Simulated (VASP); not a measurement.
# SrCo2As2 (I4/mmm) in VASP: elastic constants with LDA

Aim: the elastic constants of SrCo2As2 with LDA.

Everything below comes from runs of VASP 6.6.1. Logs are shortened: lines on timing, memory, paths and dates and some standing lists are left out, and cuts for length are marked.

### Step 1. The cell of the first run

The structure is tetragonal, space group I4/mmm (No. 139). The conventional cell has a = 3.776 Å, b = 3.776 Å, c = 11.813 Å, α = 90.00°, β = 90.00°, γ = 90.00°. Within 4.3 Å of Sr (site symmetry 4/mmm) lie 10 As at 3.16 to 4.22 Å and 8 Co at 3.51 Å and 4 Sr at 3.78 Å. Within 3.0 Å of Co (site symmetry -4m2) lie 4 As at 2.28 Å and 4 Co at 2.67 Å. As (site symmetry 4mm) has 4 Co at 2.28 Å within 3.0 Å.

### Step 2. Elastic constants, LDA

The input, INCAR:

```
PREC = Accurate ; ENCUT = 600
EDIFF = 1E-8 ; ISMEAR = 1
SIGMA = 0.25 ; LREAL = False
LASPH = True ; NELM = 60
ALGO = Normal ; ISIF = 3
LWAVE = False ; LCHARG = False
IBRION = 6 ; NFREE = 2
POTIM = 0.015 ; NSW = 1
KPAR = 4
```

The input, KPOINTS:

```
Automatic mesh
0
Gamma
  8 8 8
```

The input, POSCAR:

```
SrCo2As2
1.0
   -1.8880584237      1.8880584237      5.9065929944
    1.8880584237     -1.8880584237      5.9065929944
    1.8880584237      1.8880584237     -5.9065929944
Sr Co As
1 2 2
Direct
    0.0000000000      0.0000000000      0.0000000000
    0.7500000000      0.2500000000      0.5000000000
    0.2500000000      0.7500000000      0.5000000000
    0.3574745529      0.3574745529      0.0000000000
    0.6425254471      0.6425254471      0.0000000000
```

Potentials or basis: VASP PAW LDA potentials, release 64 (Sr_sv, Co, As).

The run is started by

```bash
cat potpaw_LDA.64/Sr_sv/POTCAR potpaw_LDA.64/Co/POTCAR potpaw_LDA.64/As/POTCAR > POTCAR
mpirun -np 4 vasp_std > vasp.out
```

OUTCAR:

```text
PREC = Accurate
   ENCUT = 600
   EDIFF = 1E-8
   ISMEAR = 1
   LREAL = False
   LASPH = True
   NELM = 60
   ISIF = 3
   IBRION = 6
   NFREE = 2
   POTIM = 0.015
   NSW = 1

 ion  position               nearest neighbor table
   1  0.000  0.000  0.000-   5 3.16   5 3.16   5 3.16   4 3.16   5 3.16   4 3.16   4 3.16   4 3.16
                             2 3.51   3 3.51   2 3.51   3 3.51   2 3.51   2 3.51   3 3.51   3 3.51
   2  0.750  0.250  0.500-   4 2.28   5 2.28   4 2.28   5 2.28   3 2.67   3 2.67   3 2.67   3 2.67
                             1 3.51   1 3.51   1 3.51   1 3.51
   3  0.250  0.750  0.500-   4 2.28   5 2.28   4 2.28   5 2.28   2 2.67   2 2.67   2 2.67   2 2.67
                             1 3.51   1 3.51   1 3.51   1 3.51
   4  0.357  0.357  0.000-   2 2.28   3 2.28   3 2.28   2 2.28   1 3.16   1 3.16   1 3.16   1 3.16

   5  0.643  0.643  0.000-   3 2.28   2 2.28   2 2.28   3 2.28   1 3.16   1 3.16   1 3.16   1 3.16

  LATTYP: Found a body centered tetragonal cell.
 ALAT       =     3.7761168474
 C/A-ratio  =     3.1283952447

  Lattice vectors:

 A1 = (  -1.8880584237,   1.8880584237,   5.9065929944)
 A2 = (   1.8880584237,  -1.8880584237,   5.9065929944)
 A3 = (   1.8880584237,   1.8880584237,  -5.9065929944)

Analysis of symmetry for initial positions (statically):
=====================================================================
 Subroutine PRICEL returns:
 Original cell was already a primitive cell.

 Routine SETGRP: Setting up the symmetry group for a
 body centered tetragonal supercell.

 Subroutine GETGRP returns: Found 16 space group operations
 (whereof 16 operations were pure point group operations)
 out of a pool of 16 trial point group operations.

The static configuration has the point symmetry D_4h.

Analysis of symmetry for dynamics (positions and initial velocities):
=====================================================================
 Subroutine PRICEL returns:
 Original cell was already a primitive cell.

 Routine SETGRP: Setting up the symmetry group for a
 body centered tetragonal supercell.

 Subroutine GETGRP returns: Found 16 space group operations
 (whereof 16 operations were pure point group operations)
 out of a pool of 16 trial point group operations.

The dynamic configuration has the point symmetry D_4h.

 Subroutine INISYM returns: Found 16 space group operations
 (whereof 16 operations are pure point group operations),
 and found     1 'primitive' translations

----------------------------------------------------------------------------------------

                                     Primitive cell

  volume of cell :      84.2225

  direct lattice vectors                    reciprocal lattice vectors
    -1.888058424  1.888058424  5.906592994     0.000000000  0.264822314  0.084651169
     1.888058424 -1.888058424  5.906592994     0.264822314  0.000000000  0.084651169
     1.888058424  1.888058424 -5.906592994     0.264822314  0.264822314  0.000000000

  length of vectors
     6.482080686  6.482080686  6.482080686     0.278022801  0.278022801  0.374515308

  position of ions in fractional coordinates (direct lattice)
     0.000000000  0.000000000  0.000000000
     0.750000000  0.250000000  0.500000000
     0.250000000  0.750000000  0.500000000
     0.357474553  0.357474553  0.000000000
     0.642525447  0.642525447  0.000000000
[... 131 lines left out ...]

------------------------ aborting loop because EDIFF is reached ----------------------------------------

  FORCE on cell =-STRESS in cart. coord.  units (eV):
  Direction    XX          YY          ZZ          XY          YZ          ZX
  --------------------------------------------------------------------------------------
  -------------------------------------------------------------------------------------
  Total        0.3083072      0.3083072      0.1655170      0.0000000     -0.0000000      0.0000000
  in kB        5.8649782      5.8649782      3.1486565      0.0000000     -0.0000000      0.0000000
  external PRESSURE =       4.9595376 kB  Pullay stress =       0.0000000 kB
[... 98 lines left out ...]
  FREE ENERGIE OF THE ION-ELECTRON SYSTEM (eV)
  ---------------------------------------------------
  free  energy   TOTEN  =       -32.4724136993 eV

  energy  without entropy=      -32.4564715180  energy(sigma->0) =      -32.46709964

[... ionic steps 4 to 22 ...]

--------------------------------------- Ionic step       23  -------------------------------------------

 number of electron      38.0000004 magnetization

------------------------ aborting loop because EDIFF is reached ----------------------------------------
[... 73 lines left out ...]
--------------------------------------- Ionic step       25  -------------------------------------------

 number of electron      38.0000003 magnetization

 Free energy of the ion-electron system (eV)
  ---------------------------------------------------
  ext. energy  EPLUGINS =         0.00000000
  ---------------------------------------------------
  free energy    TOTEN  =       -32.48928450 eV

  energy without entropy =      -32.46798153  energy(sigma->0) =      -32.48218351

 E-fermi :   6.9941     XC(G=0): -11.3711

 val. band max:        6.9939928802   @ k =   0.3750   0.1250   0.0000
 cond. band min:       7.0015734342   @ k =  -0.2500  -0.3750   0.2500
 fundamental gap:      0.0075805540
 Fermi energy:         6.9941006145

 k-point     1 :       0.0000    0.0000    0.0000
  band No.  band energies     occupation
      1     -28.2034      2.00000
      2     -10.4628      2.00000
      3     -10.2748      2.00000
      4     -10.2748      2.00000
      5      -6.2528      2.00000
      6      -4.1038      2.00000
[... 613 lines left out ...]
     22       7.5457     -0.00776
     23      10.4091     -0.00000

 [... further k-points ...]

------------------------ aborting loop because EDIFF is reached ----------------------------------------

  FORCE on cell =-STRESS in cart. coord.  units (eV):
  Direction    XX          YY          ZZ          XY          YZ          ZX
  --------------------------------------------------------------------------------------
  -------------------------------------------------------------------------------------
  Total        0.4813403      0.4813403      0.3268569      0.0000000     -0.0000000     -0.0000000
  in kB        9.1566136      9.1566136      6.2178522      0.0000000     -0.0000000     -0.0000000
  external PRESSURE =       8.1770265 kB  Pullay stress =       0.0000000 kB
[... 20 lines left out ...]
  FREE ENERGIE OF THE ION-ELECTRON SYSTEM (eV)
  ---------------------------------------------------
  free  energy   TOTEN  =       -32.4892845018 eV

  energy  without entropy=      -32.4679815289  energy(sigma->0) =      -32.48218351

 INTERNAL STRAIN TENSORS FROM STRAINED CELLS
 ============================================

 INTERNAL STRAIN TENSOR FOR ION    1 for displacements in x,y,z  (eV/Angst):
          X           Y           Z          XY          YZ          ZX
  --------------------------------------------------------------------------------
  x    -0.00000     0.00000    -0.00000     0.00000    -0.00000     0.00000
  y    -0.00000    -0.00000    -0.00000     0.00000    -0.00000     0.00000
  z     0.00000     0.00000     0.00000    -0.00000     0.00000    -0.00000

 INTERNAL STRAIN TENSORS FROM DISPLACED ATOMS
 ============================================

 INTERNAL STRAIN TENSOR FOR ION    1 for displacements in x,y,z  (eV/Angst):
          X           Y           Z          XY          YZ          ZX
  --------------------------------------------------------------------------------
  x     0.00000     0.00000     0.00000     0.00000     0.00000     0.00000
  y     0.00000     0.00000     0.00000     0.00000     0.00000     0.00000
  z     0.00000     0.00000     0.00000     0.00000     0.00000     0.00000

 INTERNAL STRAIN TENSOR FOR ION    5 for displacements in x,y,z  (eV/Angst):
          X           Y           Z          XY          YZ          ZX
  --------------------------------------------------------------------------------
  x     0.00000     0.00000     0.00000     0.00000     0.00000    10.20471
  y    -0.00000    -0.00000     0.00000     0.00000    10.20471     0.00000
  z    11.20598    11.20598    10.89419     0.00000     0.00000     0.00000

 Eigenvectors and eigenvalues of the dynamical matrix
 ----------------------------------------------------

   1 f  =    9.181486 THz    57.688977 2PiTHz  306.261400 cm-1    37.971557 meV
             X         Y         Z           dx          dy          dz
      0.000000  0.000000  0.000000     0.000000    0.000000   -0.000000
      0.000000  1.888058  2.953296    -0.229991    0.557459    0.000000
      1.888058  0.000000  2.953296     0.229991   -0.557459   -0.000000
      0.000000  0.000000  4.222913    -0.140826   -0.341339    0.000000
      0.000000  0.000000  7.590273     0.140826    0.341339   -0.000000
[... 105 lines left out ...]
  15 f/i=    0.001517 THz     0.009530 2PiTHz    0.050592 cm-1     0.006273 meV
             X         Y         Z           dx          dy          dz
      0.000000  0.000000  0.000000    -0.000000    0.000000   -0.496896
      0.000000  1.888058  2.953296    -0.000000    0.000000   -0.407130
      1.888058  0.000000  2.953296    -0.000000    0.000000   -0.407130
      0.000000  0.000000  4.222913    -0.000000    0.000000   -0.459122
      0.000000  0.000000  7.590273    -0.000000    0.000000   -0.459122

--------------------------------------------------------------------------------------------------------

 ELASTIC MODULI CONTR FROM IONIC RELAXATION (kBar)
 Direction    XX          YY          ZZ          XY          YZ          ZX
 --------------------------------------------------------------------------------
 XX        -591.6082    -31.1131   -302.6974      0.0000      0.0000      0.0000
 YY         -31.1131   -591.6082   -302.6974      0.0000     -0.0000     -0.0000
 ZZ        -302.6974   -302.6974   -294.2752      0.0000     -0.0000      0.0000
 XY           0.0000      0.0000      0.0000      0.0000      0.0000      0.0000
 YZ           0.0000     -0.0000     -0.0000      0.0000   -380.8480      0.0000
 ZX           0.0000     -0.0000      0.0000      0.0000      0.0000   -380.8479
 --------------------------------------------------------------------------------

 TOTAL ELASTIC MODULI (kBar)
 Direction    XX          YY          ZZ          XY          YZ          ZX
 --------------------------------------------------------------------------------
 XX        1668.0582    482.1904    820.9162      0.0000      0.0000      0.0000
 YY         482.1904   1668.0582    820.9162      0.0000     -0.0000     -0.0000
 ZZ         820.9162    820.9162    991.3767      0.0000     -0.0000      0.0000
 XY           0.0000      0.0000      0.0000    436.4885      0.0000      0.0000
 YZ           0.0000     -0.0000     -0.0000      0.0000    493.7128      0.0000
 ZX           0.0000     -0.0000      0.0000      0.0000      0.0000    493.7127
 --------------------------------------------------------------------------------
```

Run time: 84 min. Hardware: 4 MPI ranks of Intel Xeon Platinum 8259CL at 2.50GHz (Skylake/Cascade Lake), shared host; peak memory 0.81 GiB.

What came out:

```
Voigt bulk modulus            : 96 GPa
Highest phonon frequency at Γ : 306 cm⁻¹
```

Phonon frequencies in cm⁻¹ (negative: imaginary):
```
              q point                                            frequencies
(0.000, 0.000, 0.000)  0 0 0 122 122 129 134 134 219 236 273 284 284 306 306
```

Elastic tensor in Voigt notation (GPa, in the Cartesian axes of the cell as first typed):
```
167  49  83   0   0   0
 49 167  83   0   0   0
 83  83 100   0   0   0
  0   0   0  49   0   0
  0   0   0   0  49   0
  0   0   0   0   0  44
```

Clamped-ion elastic tensor (GPa):
```
226  52 113   0   0   0
 52 226 113   0   0   0
113 113 129   0   0   0
  0   0   0  87   0   0
  0   0   0   0  87   0
  0   0   0   0   0  44
```

On the elastic constants: the cell is under a pressure of 0.50 GPa, the mean of the first three numbers on the first "in kB" line of OUTCAR. By the convention of its IBRION = 6 tables, VASP leaves the pressure out of the nine constants of the upper-left block (C11, C12, …, C33). The slopes of stress against strain, which give the moduli and decide stability, include it. So 0.50 GPa was added to those nine, and the others, such as C44, are unchanged. The table in the OUTCAR excerpt is as VASP printed it.

Caveat: the run has no spin polarisation. Spin polarisation is off, so any magnetic state and its effect on volume and gap are missing.
